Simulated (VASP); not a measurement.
# SrCo2P2 (I4/mmm) in VASP: relaxation of cell and atoms with PBEsol

Aim: the relaxation of cell and atoms of SrCo2P2 with PBEsol.

Everything below comes from runs of VASP 6.6.1. Logs are shortened: lines on timing, memory, paths and dates and some standing lists are left out, and cuts for length are marked.

## (1) Starting point

It takes space group I4/mmm (No. 139, tetragonal). Conventional cell: a = 3.818 Å, b = 3.818 Å, c = 9.690 Å, α = 90.00°, β = 90.00°, γ = 90.00°. Sr (site symmetry 4/mmm) is surrounded by 8 P at 2.99 Å and 8 Co at 3.08 Å. Around Co (site symmetry -4m2) lie 4 P at 2.23 Å. P (site symmetry 4mm) is surrounded by 4 Co at 2.23 Å and 1 P at 2.56 Å.

## (2) Relaxation of cell and atoms, PBEsol, target pressure 12.8 GPa, at which the enthalpy is minimised

Input file INCAR:

```
PREC = Accurate
ENCUT = 600
EDIFF = 1E-7
ISMEAR = 0
SIGMA = 0.05
LREAL = False
LASPH = True
NELM = 100
ALGO = Normal
ISIF = 3
LWAVE = False
LCHARG = False
GGA = PS
IBRION = 2
NSW = 80
EDIFFG = -0.01
PSTRESS = 128.0
```

Input file KPOINTS:

```
regular mesh
0
Gamma
  12 12 12
```

Input file POSCAR:

```
SrCo2P2
1.0
   -1.9090000000      1.9090000000      4.8450000000
    1.9090000000     -1.9090000000      4.8450000000
    1.9090000000      1.9090000000     -4.8450000000
Sr Co P
1 2 2
Direct
    0.0000000000      0.0000000000      0.0000000000
    0.7500000000      0.2500000000      0.5000000000
    0.2500000000      0.7500000000      0.5000000000
    0.3680000000      0.3680000000      0.0000000000
    0.6320000000      0.6320000000      0.0000000000
```

Potentials or basis: VASP PAW PBE potentials, release 64 (Sr_sv, Co, P).

Run with:

```console
$ cat potpaw_PBE.64/Sr_sv/POTCAR potpaw_PBE.64/Co/POTCAR potpaw_PBE.64/P/POTCAR > POTCAR
$ mpirun -np 1 vasp_std > vasp.out
```

OUTCAR:

```text
PREC = Accurate
   ENCUT = 600
   EDIFF = 1E-7
   ISMEAR = 0
   LREAL = False
   LASPH = True
   NELM = 100
   ISIF = 3
   GGA = PS
   IBRION = 2
   NSW = 80
   EDIFFG = -0.01
   PSTRESS = 128.0

 ion  position               nearest neighbor table
   1  0.000  0.000  0.000-   5 2.99   5 2.99   5 2.99   4 2.99   5 2.99   4 2.99   4 2.99   4 2.99
                             2 3.08   3 3.08   2 3.08   3 3.08   2 3.08   2 3.08   3 3.08   3 3.08
   2  0.750  0.250  0.500-   4 2.23   5 2.23   4 2.23   5 2.23   3 2.70   3 2.70   3 2.70   3 2.70
                             1 3.08   1 3.08   1 3.08   1 3.08
   3  0.250  0.750  0.500-   4 2.23   5 2.23   4 2.23   5 2.23   2 2.70   2 2.70   2 2.70   2 2.70
                             1 3.08   1 3.08   1 3.08   1 3.08
   4  0.368  0.368  0.000-   2 2.23   3 2.23   3 2.23   2 2.23   5 2.56   1 2.99   1 2.99   1 2.99
                             1 2.99   1 3.57
   5  0.632  0.632  0.000-   3 2.23   2 2.23   2 2.23   3 2.23   4 2.56   1 2.99   1 2.99   1 2.99
                             1 2.99   1 3.57

  LATTYP: Found a body centered tetragonal cell.
 ALAT       =     3.8180000000
 C/A-ratio  =     2.5379779990

  Lattice vectors:

 A1 = (  -1.9090000000,   1.9090000000,   4.8450000000)
 A2 = (   1.9090000000,  -1.9090000000,   4.8450000000)
 A3 = (   1.9090000000,   1.9090000000,  -4.8450000000)

Analysis of symmetry for initial positions (statically):
=====================================================================
 Subroutine PRICEL returns:
 Original cell was already a primitive cell.

 Routine SETGRP: Setting up the symmetry group for a
 body centered tetragonal supercell.

 Subroutine GETGRP returns: Found 16 space group operations
 (whereof 16 operations were pure point group operations)
 out of a pool of 16 trial point group operations.

The static configuration has the point symmetry D_4h.

Analysis of symmetry for dynamics (positions and initial velocities):
=====================================================================
 Subroutine PRICEL returns:
 Original cell was already a primitive cell.

 Routine SETGRP: Setting up the symmetry group for a
 body centered tetragonal supercell.

 Subroutine GETGRP returns: Found 16 space group operations
 (whereof 16 operations were pure point group operations)
 out of a pool of 16 trial point group operations.

The dynamic configuration has the point symmetry D_4h.

 Subroutine INISYM returns: Found 16 space group operations
 (whereof 16 operations are pure point group operations),
 and found     1 'primitive' translations

----------------------------------------------------------------------------------------

                                     Primitive cell

  volume of cell :      70.6262

  direct lattice vectors                    reciprocal lattice vectors
    -1.909000000  1.909000000  4.845000000     0.000000000  0.261917234  0.103199174
     1.909000000 -1.909000000  4.845000000     0.261917234  0.000000000  0.103199174
     1.909000000  1.909000000 -4.845000000     0.261917234  0.261917234  0.000000000

  length of vectors
     5.546403069  5.546403069  5.546403069     0.281515021  0.281515021  0.370406905

  position of ions in fractional coordinates (direct lattice)
     0.000000000  0.000000000  0.000000000
     0.750000000  0.250000000  0.500000000
     0.250000000  0.750000000  0.500000000
     0.368000000  0.368000000  0.000000000
     0.632000000  0.632000000  0.000000000

  ion indices of the primitive-cell ions
   primitive index   ion index
                 1           1
                 2           2
                 3           3
                 4           4
                 5           5

----------------------------------------------------------------------------------------

 KPOINTS: regular mesh

Automatic generation of k-mesh.
 Grid dimensions read from file:
 generate k-points for:   12   12   12

 Generating k-lattice:

  Cartesian coordinates                     Fractional coordinates (reciprocal lattice)
     0.000000000  0.021826436  0.008599931     0.083333333  0.000000000  0.000000000
     0.021826436  0.000000000  0.008599931     0.000000000  0.083333333  0.000000000
     0.021826436  0.021826436  0.000000000     0.000000000  0.000000000  0.083333333

  Length of vectors
     0.023459585  0.023459585  0.030867242

  Shift w.r.t. Gamma in fractional coordinates (k-lattice)
     0.000000000  0.000000000  0.000000000

 Subroutine IBZKPT returns following result:
 ===========================================

 Found    163 irreducible k-points:

 Following reciprocal coordinates:
            Coordinates               Weight
  0.000000  0.000000  0.000000      1.000000
  0.083333  0.000000 -0.000000      8.000000
  0.166667 -0.000000  0.000000      8.000000
  0.250000 -0.000000  0.000000      8.000000
  0.333333 -0.000000  0.000000      8.000000
  0.416667 -0.000000  0.000000      8.000000
[... 16 lines left out ...]
  0.500000  0.166667  0.000000     16.000000
 -0.416667  0.166667 -0.000000     16.000000
 [... further k-points ...]
   k-points           NKPTS =    163   k-points in BZ     NKDIM =    163   number of bands    NBANDS=     23
   number of dos      NEDOS =    301   number of ions     NIONS =      5
   total plane-waves  NPLWV = 110592
   dimension x,y,z NGX =    48 NGY =   48 NGZ =   48
   dimension x,y,z NGXF=    96 NGYF=   96 NGZF=   96
   ions per type =               1   2   2
   NGX,Y,Z   is equivalent  to a cutoff of  14.39, 14.39, 14.39 a.u.
   NGXF,Y,Z  is equivalent  to a cutoff of  28.77, 28.77, 28.77 a.u.
 SYSTEM =  unknown system
   PREC   = accura    normal or accurate (medium, high low for compatibility)
   ISTART =      0    job   : 0-new  1-cont  2-samecut
   ICHARG =      2    charge: 1-file 2-atom 10-const
   ISPIN  =      1    spin polarized calculation?
   LNONCOLLINEAR =      F non collinear calculations
   LSORBIT =      F    spin-orbit coupling
   LASPH  =      T    aspherical Exc in radial PAW
   ENCUT  =  600.0 eV  44.10 Ry    6.64 a.u.  11.08 11.08 11.08*2*pi/ulx,y,z
   NELM   =    100;   NELMIN=  2; NELMDL= -5     # of ELM steps
   EDIFF  = 0.1E-06   stopping-criterion for ELM
   LREAL  =      F    real-space projection
   EDIFFG = -.1E-01   stopping-criterion for IOM
   NSW    =     80    number of steps for IOM
   IBRION =      2    ionic relax: 0-MD 1-quasi-New 2-CG
   NFREE  =      1    steps in history (QN), initial steepest desc. (CG)
   ISIF   =      3    stress and relaxation
   ISYM   =      2    0-nonsym 1-usesym 2-fastsym
   POTIM  = 0.5000    time-step for ionic-motion
   TEBEG  =    0.0;   TEEND  =   0.0 temperature during run
   PSTRESS=  128.0 pullay stress
   NELECT =      38.0000    total number of electrons
   NUPDOWN=      -1.0000    fix difference up-down
   EMIN   =  10.00;   EMAX   =-10.00  energy-range for DOS
   EFERMI =   0.00;   METHOD = LEGACY
   ISMEAR =     0;   SIGMA  =   0.05  broadening in eV -4-tet -1-fermi 0-gaus
   EFERMI_NEDOS =   21; number of points for ismear=-14 and -15
   IALGO  =     38    algorithm
   IMIX   =      4    mixing-type and parameters
     AMIX     =   0.40;   BMIX     =  1.00
     AMIX_MAG =   1.60;   BMIX_MAG =  1.00
  volume/ion in A,a.u.               =      14.13        95.32
  Fermi-wavevector in a.u.,A,eV,Ry     =   1.331519  2.516207 24.122365  1.772944
  Thomas-Fermi vector in A             =   2.460524
   LORBIT       =      0    0 simple, 1 ext, 2 COOP (PROOUT), +10 PAW based schemes
   GGA     = PS    functional components
   LHFCALC =     F    Hartree Fock is set to
   AEXX    =    0.0000 exact exchange contribution
   IVDW    =     0    specifies the selected vdW correction
   LEPSILON=     F    determine dielectric tensor
   LRPA    =     F    only Hartree local field effects (RPA)
 conjugate gradient relaxation of ions
 non-spin polarized calculation
 Gauss-broadening in eV      SIGMA  =   0.05
  energy-cutoff  :      600.00
  volume of cell :       70.63
 maximum number of plane-waves:      2380
 NGX is ok and might be reduce to    48
   NGX = 23   NGY = 23   NGZ = 23

--------------------------------------- Ionic step        1  -------------------------------------------

 number of electron      38.0000000 magnetization

 Free energy of the ion-electron system (eV)
  ---------------------------------------------------
  ext. energy  EPLUGINS =         0.00000000
  ---------------------------------------------------
  free energy    TOTEN  =       -32.91747579 eV

  energy without entropy =      -32.90627834  energy(sigma->0) =      -32.91187706

------------------------ aborting loop because EDIFF is reached ----------------------------------------

  FORCE on cell =-STRESS in cart. coord.  units (eV):
  Direction    XX          YY          ZZ          XY          YZ          ZX
  --------------------------------------------------------------------------------------
  -------------------------------------------------------------------------------------
  Total        1.9643187      1.9643187      2.3448290      0.0000000      0.0000000      0.0000000
  in kB       44.5612025     44.5612025     53.1932009      0.0000000      0.0000000      0.0000000
  external PRESSURE =     -80.5614647 kB  Pullay stress =     128.0000000 kB

 VOLUME and BASIS-vectors are now :
 -----------------------------------------------------------------------------
  energy-cutoff  :      600.00
  volume of cell :       70.63
      direct lattice vectors                 reciprocal lattice vectors
    -1.909000000  1.909000000  4.845000000     0.000000000  0.261917234  0.103199174
     1.909000000 -1.909000000  4.845000000     0.261917234  0.000000000  0.103199174
     1.909000000  1.909000000 -4.845000000     0.261917234  0.261917234  0.000000000
[... 93 lines left out ...]
  FREE ENERGIE OF THE ION-ELECTRON SYSTEM (eV)
  ---------------------------------------------------
  free  energy   TOTEN  =       -32.7690544996 eV

  energy  without entropy=      -32.7580701256  energy(sigma->0) =      -32.76356231

  enthalpy is  TOTEN    =       -27.3573505303 eV   P V=        5.4117039693

--------------------------------------- Ionic step        4  -------------------------------------------

 number of electron      37.9999999 magnetization

 Free energy of the ion-electron system (eV)
  ---------------------------------------------------
  ext. energy  EPLUGINS =         0.00000000
  ---------------------------------------------------
  free energy    TOTEN  =       -32.76452903 eV

  energy without entropy =      -32.75354734  energy(sigma->0) =      -32.75903819

 E-fermi :   9.2293     XC(G=0): -12.2017

 val. band max:        9.2290667991   @ k =  -0.1667  -0.3333   0.0833
 cond. band min:       9.2304971001   @ k =   0.4167   0.2500   0.1667
 fundamental gap:      0.0014303011
 Fermi energy:         9.2293057788

 k-point     1 :       0.0000    0.0000    0.0000
  band No.  band energies     occupation
      1     -24.8212      2.00000
      2      -7.2775      2.00000
      3      -7.0009      2.00000
      4      -7.0009      2.00000
      5      -4.4503      2.00000
      6      -0.9889      2.00000
[... 15 lines left out ...]
     22      10.7676      0.00000
     23      13.6270      0.00000
[... 575 lines left out ...]
      1     -24.7763      2.00000
      2      -7.7473      2.00000
      3      -7.1643      2.00000
      4      -7.0736      2.00000
      5      -2.7250      2.00000
      6      -1.6153      2.00000
[... 15 lines left out ...]
     22      11.4274      0.00000
     23      13.5012      0.00000

 [... further k-points ...]
[... 5 lines left out ...]
  --------------------------------------------------------------------------------------
  -------------------------------------------------------------------------------------
  Total        5.4289728      5.4289728      5.3889991      0.0000000     -0.0000000      0.0000000
  in kB      128.5164784    128.5164784    127.5702077      0.0000000     -0.0000000      0.0000000
  external PRESSURE =       0.2010548 kB  Pullay stress =     128.0000000 kB

 VOLUME and BASIS-vectors are now :
 -----------------------------------------------------------------------------
  energy-cutoff  :      600.00
  volume of cell :       67.68
      direct lattice vectors                 reciprocal lattice vectors
    -1.881130028  1.881130028  4.781584208     0.000000000  0.265797681  0.104567854
     1.881130028 -1.881130028  4.781584208     0.265797681  0.000000000  0.104567854
     1.881130028  1.881130028 -4.781584208     0.265797681  0.265797681  0.000000000

 POSITION                                       TOTAL-FORCE (eV/Angst)
 -----------------------------------------------------------------------------------
      1.88113      1.88113      4.78158        -0.000000     -0.000000     -0.000000
      0.00000      1.88113      2.39079        -0.000000     -0.000000     -0.000000
      1.88113      0.00000      2.39079        -0.000000     -0.000000      0.000000
      0.00000      0.00000      3.50958        -0.000000     -0.000000      0.000412
      0.00000      0.00000      6.05359         0.000000      0.000000     -0.000412
 -----------------------------------------------------------------------------------
    total drift:                               -0.000000     -0.000000      0.000000

  FREE ENERGIE OF THE ION-ELECTRON SYSTEM (eV)
  ---------------------------------------------------
  free  energy   TOTEN  =       -32.7645290267 eV

  energy  without entropy=      -32.7535473441  energy(sigma->0) =      -32.75903819

  enthalpy is  TOTEN    =       -27.3573740268 eV   P V=        5.4071549999

 reached required accuracy - stopping structural energy minimisation
```

Run time: 17 min. Hardware: 1 thread of Intel Xeon 6975P-C (Granite Rapids), shared host; peak memory 0.61 GiB.

What came out:

```yaml
Free_energy: -32.7645 eV
Relaxed_volume: 13.54 Å³/atom
Relaxed_cell: a = 5.472 Å, b = 5.472 Å, c = 5.472 Å, α = 139.78°, β = 139.78°, γ = 58.18°
Space_group_after_relaxing_to_0.05_Å: I4/mmm (No. 139)
Energy_change_on_relaxing_the_enthalpy_is_what_falls: +30.6 meV/atom
Ionic_steps: 4
Pressure_after_relaxing: 12.8 GPa
Band_gap_on_the_k_mesh: none (metal or under the smearing width)
```

Step by step:
| step | energy change (eV) | largest force (eV/Å) | pressure (GPa) | volume (Å³) |
| --- | --- | --- | --- | --- |
| 1 | 0.0000 | 0.5182 | 4.74 | 70.63 |
| 2 | 0.6717 | 0.9352 | 27.75 | 63.61 |
| 3 | 0.1484 | 0.0107 | 12.65 | 67.74 |
| 4 | 0.1529 | 0.0004 | 12.82 | 67.68 |

Final structure:
```
CELL_PARAMETERS angstrom
-1.88113 1.88113 4.78158
1.88113 -1.88113 4.78158
1.88113 1.88113 -4.78158
ATOMIC_POSITIONS crystal
Sr 0.00000 0.00000 0.00000
Co 0.75000 0.25000 0.50000
Co 0.25000 0.75000 0.50000
P 0.36699 0.36699 0.00000
P 0.63301 0.63301 0.00000
```

Levels at points of the mesh, in eV from the Fermi level:
```tsv
k point	band 16	band 17	band 18	band 19	band 20	band 21	band 22	band 23
(0.00, 0.00, 0.00)	-1.20	-1.07	-1.07	-0.35	0.10	1.54	1.54	4.40
(0.50, 0.00, 0.00)	-2.13	-1.80	-1.35	-0.03	0.95	1.30	1.81	3.84
(0.50, 0.50, 0.00)	-1.55	-1.44	-1.42	-1.26	-0.06	0.01	0.59	4.95
(0.50, 0.50, 0.50)	-0.73	-0.73	-0.48	-0.35	1.37	1.55	2.86	2.86
```

Caveat: the cell is relaxed towards a set pressure, so the enthalpy falls and the energy may rise; the PAW data sets were made with another functional, which shifts forces and pressure a little. Spin polarisation is off, so any magnetic state and its effect on volume and gap are missing.
